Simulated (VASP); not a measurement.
# Driving VASP from ASE on CoPtO2, part 2 of 5

Do ASE scripts that read CoPtO2 from different structure formats give one answer, and do several routes find one equilibrium volume? All runs use PBE. Left out of this account: 1 further run (fields: a reference on another mesh). The start is a computed cell from the Materials Project.

VASP 6.6.1, plane waves and PAW; the level of theory is named at each step.

Still holding for the runs below: Oxides and halides of Co are often magnetic insulators, and a metal at this level, without U or exact exchange, may be an artefact.

So far. Step 2 (Total energy, forces and stress (PBE, through ASE)): The pressure is 6.36 GPa and the largest force 0.051 eV/Å, so the cell is not at a minimum at these settings.

### Step 3. A single point (PBE, through ASE)

This step: PBE, spin-polarised from a ferromagnetic start; plane waves and PAW (Co, Pt, O) (VASP 6.6.1).

System of this step: CoPtO2. Symmetry: R-3m, No. 166, trigonal system. Conventional cell: a = 2.825 Å, b = 2.825 Å, c = 17.818 Å, α = 90.00°, β = 90.00°, γ = 120.00°. Co has 6 O at 1.90 Å nearest. Pt has 2 O at 2.00 Å nearest. Nearest to O lie 3 Co at 1.90 Å and 1 Pt at 2.00 Å. Farther neighbours and most contacts between anions are not listed.

The single point through ASE, with the structure read from a CIF with its space group. The file expands to the conventional cell of 12 atoms, on a 9×9×2 mesh.

The input, run.py:

```python
import numpy as np
from ase.calculators.vasp import Vasp
from ase.io import read
from ase.dft.bandgap import bandgap

atoms = read('CoPtO2.cif')

calc = Vasp(
    xc='pbe',
    pp='PBE',
    prec='Accurate',
    encut=520,
    ediff=1e-06,
    nelm=100,
    ismear=-1,
    sigma=0.05,
    lreal=False,
    algo='Normal',
    nbands=68,
    ispin=2,
    lasph=True,
    lmaxmix=4,
    lorbit=11,
    lwave=False,
    lcharg=False,
    kpar=4,
    isif=2,
    pp_version='64',
    setups={'Co': '', 'Pt': '', 'O': ''},
    kpts=(9, 9, 2),
    gamma=True,
    txt='vasp.out',
    magmom=[2.0, 2.0, 2.0, 0.0, 0.0, 0.0, 0.0, 0.0, 0.0, 0.0, 0.0, 0.0],
)
atoms.calc = calc

print("energy (eV):", round(atoms.get_potential_energy(), 6))
print("Fermi level (eV):", round(calc.get_fermi_level(), 4))
print("forces (eV/A):")
print(np.round(atoms.get_forces(), 4))
print("stress (GPa, Voigt, tension positive):", np.round(atoms.get_stress() * 160.21766, 3))
print("magnetic moment (muB):", round(atoms.get_magnetic_moment(), 3))
gap, p1, p2 = bandgap(calc, direct=False)
print("gap on the mesh (eV):", round(gap, 4))
```

The input, CoPtO2.cif:

```cif
data_CoPtO2
_cell_length_a 2.82453983
_cell_length_b 2.82453983
_cell_length_c 17.81816733
_cell_angle_alpha 90.00000000
_cell_angle_beta 90.00000000
_cell_angle_gamma 120.00000000
_space_group_name_H-M_alt 'R-3m'
_space_group_name_Hall '-R 3 2"'
_space_group_IT_number 166
loop_
_space_group_symop_operation_xyz
'x,y,z'
'-x,-y,-z'
'-y,x-y,z'
'y,-x+y,-z'
'-x+y,-x,z'
'x-y,x,-z'
'y,x,-z'
'-y,-x,z'
'x-y,-y,-z'
'-x+y,y,z'
'-x,-x+y,-z'
'x,x-y,z'
'x+2/3,y+1/3,z+1/3'
'-x+2/3,-y+1/3,-z+1/3'
'-y+2/3,x-y+1/3,z+1/3'
'y+2/3,-x+y+1/3,-z+1/3'
'-x+y+2/3,-x+1/3,z+1/3'
'x-y+2/3,x+1/3,-z+1/3'
'y+2/3,x+1/3,-z+1/3'
'-y+2/3,-x+1/3,z+1/3'
'x-y+2/3,-y+1/3,-z+1/3'
'-x+y+2/3,y+1/3,z+1/3'
'-x+2/3,-x+y+1/3,-z+1/3'
'x+2/3,x-y+1/3,z+1/3'
'x+1/3,y+2/3,z+2/3'
'-x+1/3,-y+2/3,-z+2/3'
'-y+1/3,x-y+2/3,z+2/3'
'y+1/3,-x+y+2/3,-z+2/3'
'-x+y+1/3,-x+2/3,z+2/3'
'x-y+1/3,x+2/3,-z+2/3'
'y+1/3,x+2/3,-z+2/3'
'-y+1/3,-x+2/3,z+2/3'
'x-y+1/3,-y+2/3,-z+2/3'
'-x+y+1/3,y+2/3,z+2/3'
'-x+1/3,-x+y+2/3,-z+2/3'
'x+1/3,x-y+2/3,z+2/3'
loop_
_atom_site_label
_atom_site_type_symbol
_atom_site_symmetry_multiplicity
_atom_site_Wyckoff_symbol
_atom_site_fract_x
_atom_site_fract_y
_atom_site_fract_z
_atom_site_occupancy
Co1 Co 3 b 0.3333333333 0.6666666667 0.1666666667 1
Pt1 Pt 3 a 0.0000000000 0.0000000000 0.0000000000 1
O1 O 6 c 0.6666666667 0.3333333333 0.2210893033 1
```

PAW data sets: Co, Pt and O (PBE family, release 64).

The run is started by

```console
> export ASE_VASP_COMMAND="mpirun -np 4 vasp_std"
> python run.py
```

The program printed:

```text
energy (eV): -79.321168
Fermi level (eV): 8.951
forces (eV/A):
[[-0.      0.     -0.    ]
 [-0.      0.     -0.    ]
 [-0.      0.     -0.    ]
 [-0.      0.     -0.    ]
 [-0.      0.     -0.    ]
 [-0.      0.     -0.    ]
 [ 0.     -0.      0.0749]
 [ 0.     -0.     -0.0749]
 [-0.     -0.      0.0749]
 [-0.      0.     -0.0749]
 [ 0.     -0.      0.0749]
 [-0.      0.     -0.0749]]
stress (GPa, Voigt, tension positive): [-6.363 -6.363 -7.295 -0.    -0.     0.   ]
magnetic moment (muB): -0.0
gap on the mesh (eV): 0.0
```

The job ended after 2.9 min (4 MPI ranks of Intel Xeon Platinum 8259CL at 2.50GHz (Skylake/Cascade Lake), shared host; peak memory 2 GiB).

The INCAR that ASE wrote:

```
ENCUT = 520.000000
SIGMA = 0.050000
EDIFF = 1.00e-06
ALGO = Normal
GGA = PE
PREC = Accurate
ISIF = 2
ISMEAR = -1
ISPIN = 2
KPAR = 4
LMAXMIX = 4
LORBIT = 11
NBANDS = 68
NELM = 100
MAGMOM = 3*2.0000 9*0.0000
LASPH = .TRUE.
LCHARG = .FALSE.
LWAVE = .FALSE.
LREAL = .FALSE.
```

The KPOINTS that ASE wrote:

```
KPOINTS created by Atomic Simulation Environment
0
Gamma
9 9 2
0 0 0
```

VASP's own log, vasp.out:

```text
[banner, memory and clock lines left out]
running    4 mpi-ranks, on    1 nodes
 distrk:  each k-point on    1 cores,    4 groups
 distr:  one band on    1 cores,    1 groups

 POSCAR found type information on POSCAR CoPtO
 POSCAR found :  3 types and      12 ions
 LDA part: xc-table for (Slater+PW92), standard interpolation
 POSCAR, INCAR and KPOINTS ok, starting setup
 FFT: planning ... GRIDC
 FFT: planning ... GRID_SOFT
 FFT: planning ... GRID
 WAVECAR not read
 entering main loop
       N       E                     dE             d eps       ncg     rms          rms(c)
DAV:   1     0.103858273021E+04    0.10386E+04   -0.41982E+04  6536   0.155E+03
DAV:   2     0.499292534288E+02   -0.98865E+03   -0.89059E+03  6868   0.424E+02
DAV:   3    -0.865658198316E+02   -0.13650E+03   -0.12594E+03  6948   0.167E+02
DAV:   4    -0.927685434029E+02   -0.62027E+01   -0.60804E+01  7544   0.377E+01
DAV:   5    -0.929073012631E+02   -0.13876E+00   -0.13845E+00  7592   0.571E+00    0.516E+01
DAV:   6    -0.107783212267E+03   -0.14876E+02   -0.11083E+02  8876   0.112E+02    0.780E+01
DAV:   7    -0.801152229509E+02    0.27668E+02   -0.50037E+01  8728   0.111E+02    0.253E+01
DAV:   8    -0.788167049127E+02    0.12985E+01   -0.14942E+01  9180   0.301E+01    0.142E+01
DAV:   9    -0.787877280211E+02    0.28977E-01   -0.25249E+00  8140   0.105E+01    0.579E+00
DAV:  10    -0.789823130028E+02   -0.19458E+00   -0.43593E-01  9692   0.535E+00    0.310E+00
DAV:  11    -0.792072277852E+02   -0.22491E+00   -0.20435E-01  8704   0.312E+00    0.212E+00
DAV:  12    -0.792472063002E+02   -0.39979E-01   -0.17277E-02  8084   0.105E+00    0.146E+00
DAV:  13    -0.793149591261E+02   -0.67753E-01   -0.23480E-02  7772   0.845E-01    0.863E-01
DAV:  14    -0.793320758436E+02   -0.17117E-01   -0.12353E-02  9112   0.789E-01    0.398E-01
DAV:  15    -0.793340277705E+02   -0.19519E-02   -0.20165E-03  9188   0.293E-01    0.269E-01
DAV:  16    -0.793341019087E+02   -0.74138E-04   -0.41630E-04  9748   0.182E-01    0.163E-01
DAV:  17    -0.793341079500E+02   -0.60413E-05   -0.14994E-04  7920   0.692E-02    0.108E-01
DAV:  18    -0.793340939398E+02    0.14010E-04   -0.24791E-05  8816   0.339E-02    0.679E-02
DAV:  19    -0.793340834644E+02    0.10475E-04   -0.10330E-05  9396   0.284E-02    0.332E-02
DAV:  20    -0.793340817571E+02    0.17073E-05   -0.20583E-06  5872   0.103E-02    0.206E-02
DAV:  21    -0.793340805759E+02    0.11812E-05   -0.74734E-07  4832   0.904E-03    0.774E-03
DAV:  22    -0.793340802899E+02    0.28600E-06   -0.72980E-07  4456   0.517E-03
   1 F= -.79334080E+02 E0= -.79321168E+02  d E =-.258249E-01  mag=    -0.0000
```

Parts of OUTCAR (step 3):

```text
  LATTYP: Found a hexagonal cell.
 ALAT       =     2.8245398300
 C/A-ratio  =     6.3083434479

The static configuration has the point symmetry D_3d.

 Found     24 irreducible k-points:

   k-points           NKPTS =     24   k-points in BZ     NKDIM =     24   number of bands    NBANDS=     68

   dimension x,y,z NGX =    24 NGY =   24 NGZ =  140
   dimension x,y,z NGXF=    48 NGYF=   48 NGZF=  280

   ENCUT  =  520.0 eV  38.22 Ry    6.18 a.u.   5.25  5.25 33.13*2*pi/ulx,y,z

   NELECT =      93.0000    total number of electrons

 E-fermi :   8.9510

 spin component 1
 k-point     1 :       0.0000    0.0000    0.0000
  band No.  band energies     occupation
    ...
     44       7.7552      1.00000
     45       7.7552      1.00000
     46       7.7552      1.00000
     47       7.8156      1.00000
     48       7.8157      1.00000
     49      10.3631      0.00000
     50      10.3631      0.00000
     51      10.3631      0.00000
     52      10.3631      0.00000
     53      10.6600      0.00000
    ...

 k-point     2 :       0.1111    0.0000    0.0000
  band No.  band energies     occupation
    ...
     44       7.5973      1.00000
     45       7.6417      1.00000
     46       7.8736      1.00000
     47       7.9677      1.00000
     48       8.0009      1.00000
     49       9.9575      0.00000
     50      10.1587      0.00000
     51      10.2156      0.00000
     52      10.3735      0.00000
     53      10.3776      0.00000
    ...

 k-point     3 :       0.2222    0.0000    0.0000
  band No.  band energies     occupation
    ...
     44       7.6870      1.00000
     45       7.7233      1.00000
     46       7.8494      1.00000
     47       8.1068      1.00000
     48       8.1238      1.00000
     49       9.2771      0.00147
     50       9.7898      0.00000
     51       9.8426      0.00000
     52      10.0547      0.00000
     53      10.3641      0.00000
    ...

 k-point     4 :       0.3333    0.0000    0.0000
  band No.  band energies     occupation
    ...
     44       7.7657      1.00000
     45       7.8110      1.00000
     46       7.8473      1.00000
     47       7.9684      1.00000
     48       8.0013      1.00000
     49       8.9781      0.36770
     50       9.5250      0.00001
     51       9.6627      0.00000
     52      10.0820      0.00000
     53      10.2891      0.00000
    ...

  Total        4.8894506      4.8894506      5.6050079      0.0000000      0.0000000      0.0000000
  in kB       63.6328795     63.6328795     72.9453709      0.0000000      0.0000000      0.0000000
  external PRESSURE =      66.7370433 kB  Pullay stress =       0.0000000 kB

  energy-cutoff  :      520.00
  volume of cell :      123.11
      direct lattice vectors                 reciprocal lattice vectors
     2.824539830  0.000000000  0.000000000     0.354039971  0.204405073  0.000000000
    -1.412269915  2.446123247  0.000000000     0.000000000  0.408810145  0.000000000
     0.000000000  0.000000000 17.818167330     0.000000000  0.000000000  0.056122495

 POSITION                                       TOTAL-FORCE (eV/Angst)
 -----------------------------------------------------------------------------------
     -0.00000      1.63075      2.96969        -0.000000      0.000000     -0.000000
      1.41227      0.81537     14.84847        -0.000000      0.000000     -0.000000
      2.82454      0.00000      8.90908        -0.000000      0.000000     -0.000000
      0.00000      0.00000      0.00000        -0.000000      0.000000     -0.000000
      1.41227      0.81537      5.93939        -0.000000      0.000000     -0.000000
      0.00000      1.63075     11.87878        -0.000000      0.000000     -0.000000
      1.41227      0.81537      3.93941         0.000000     -0.000000      0.074867
     -0.00000      1.63075     13.87876         0.000000     -0.000000     -0.074867
      0.00000      1.63075      9.87880        -0.000000     -0.000000      0.074867
      2.82454      0.00000      1.99998        -0.000000      0.000000     -0.074867
     -1.41227      2.44612     15.81818         0.000000     -0.000000      0.074867
      1.41227      0.81537      7.93937        -0.000000      0.000000     -0.074867
 -----------------------------------------------------------------------------------
    total drift:                               -0.000000      0.000000     -0.000000

  FREE ENERGIE OF THE ION-ELECTRON SYSTEM (eV)
  ---------------------------------------------------
  free  energy   TOTEN  =       -79.3340802899 eV

  energy  without entropy=      -79.3082554288  energy(sigma->0) =      -79.32116786

 total charge
# of ion       s       p       d       tot
------------------------------------------
    1        0.431   0.668   7.368   8.467
    2        0.431   0.668   7.368   8.467
    3        0.431   0.668   7.368   8.467
    4        0.646   0.565   8.020   9.231
    5        0.646   0.565   8.020   9.231
    6        0.646   0.565   8.020   9.231
    7        1.558   3.458   0.000   5.016
    8        1.558   3.458   0.000   5.016
    9        1.558   3.458   0.000   5.016
   10        1.558   3.458   0.000   5.016
   11        1.558   3.458   0.000   5.016
   12        1.558   3.458   0.000   5.016
--------------------------------------------------
tot         12.584  24.444  46.164  83.192

 magnetization (x)
# of ion       s       p       d       tot
------------------------------------------
    1        0.000   0.000  -0.000   0.000
    2        0.000   0.000  -0.000   0.000
    3        0.000   0.000  -0.000   0.000
    4        0.000  -0.000  -0.000  -0.000
    5        0.000  -0.000  -0.000  -0.000
    6        0.000  -0.000  -0.000  -0.000
    7       -0.000  -0.000   0.000  -0.000
    8       -0.000  -0.000   0.000  -0.000
    9       -0.000  -0.000   0.000  -0.000
   10       -0.000  -0.000   0.000  -0.000
   11       -0.000  -0.000   0.000  -0.000
   12       -0.000  -0.000   0.000  -0.000
--------------------------------------------------
tot          0.000  -0.000  -0.000  -0.000

[... 1 part as in an earlier step ...]

[... 10 further parts left out ...]
```

At this level the cell is under a pressure of 6.7 GPa, so at these settings it is away from equilibrium.

This step gave:

```yaml
electronic_steps: 22
electrons: 93
bands: 68
irreducible_k_points: 24
free_energy_toten: -79.3341 eV
energy_at_zero_smearing: -79.3212 eV
fermi_energy: 8.951 eV
pressure: 6.674 GPa
```

The spin moment in the PAW sphere vanishes on all atoms.

Force by atom:

```
atom  x (eV/Å)  y (eV/Å)  z (eV/Å)    size
 Co1    0.0000    0.0000    0.0000  0.0000
 Co2    0.0000    0.0000    0.0000  0.0000
 Co3    0.0000    0.0000    0.0000  0.0000
 Pt4    0.0000    0.0000    0.0000  0.0000
 Pt5    0.0000    0.0000    0.0000  0.0000
 Pt6    0.0000    0.0000    0.0000  0.0000
  O7    0.0000    0.0000    0.0749  0.0749
  O8    0.0000    0.0000   -0.0749  0.0749
  O9    0.0000    0.0000    0.0749  0.0749
 O10    0.0000    0.0000   -0.0749  0.0749
 O11    0.0000    0.0000    0.0749  0.0749
 O12    0.0000    0.0000   -0.0749  0.0749
```

The energy lies -7.23 meV an atom from the first script, since this cell and mesh sample the zone at other points.

(Continued in part 3 of 5.)

[Lines on the potential files, build, host, timing and source positions are cut from VASP's logs without a mark.]

[Logs are printed without paths, hosts, clocks, repeated set-up lines and the standing remarks that a program may print on its own settings, such as how far it seeks lower states.]

[Hosts, paths, dates, database ids (printed as entryN), source tags and the programs' standing remarks are cut or masked in the printed files.]

[A measured line is paired with the nearest computed mode of its activity, which favours agreement.]

[In band tables of VASP the shares of atoms and orbitals are scaled to a sum of 1 inside the atoms' spheres.]
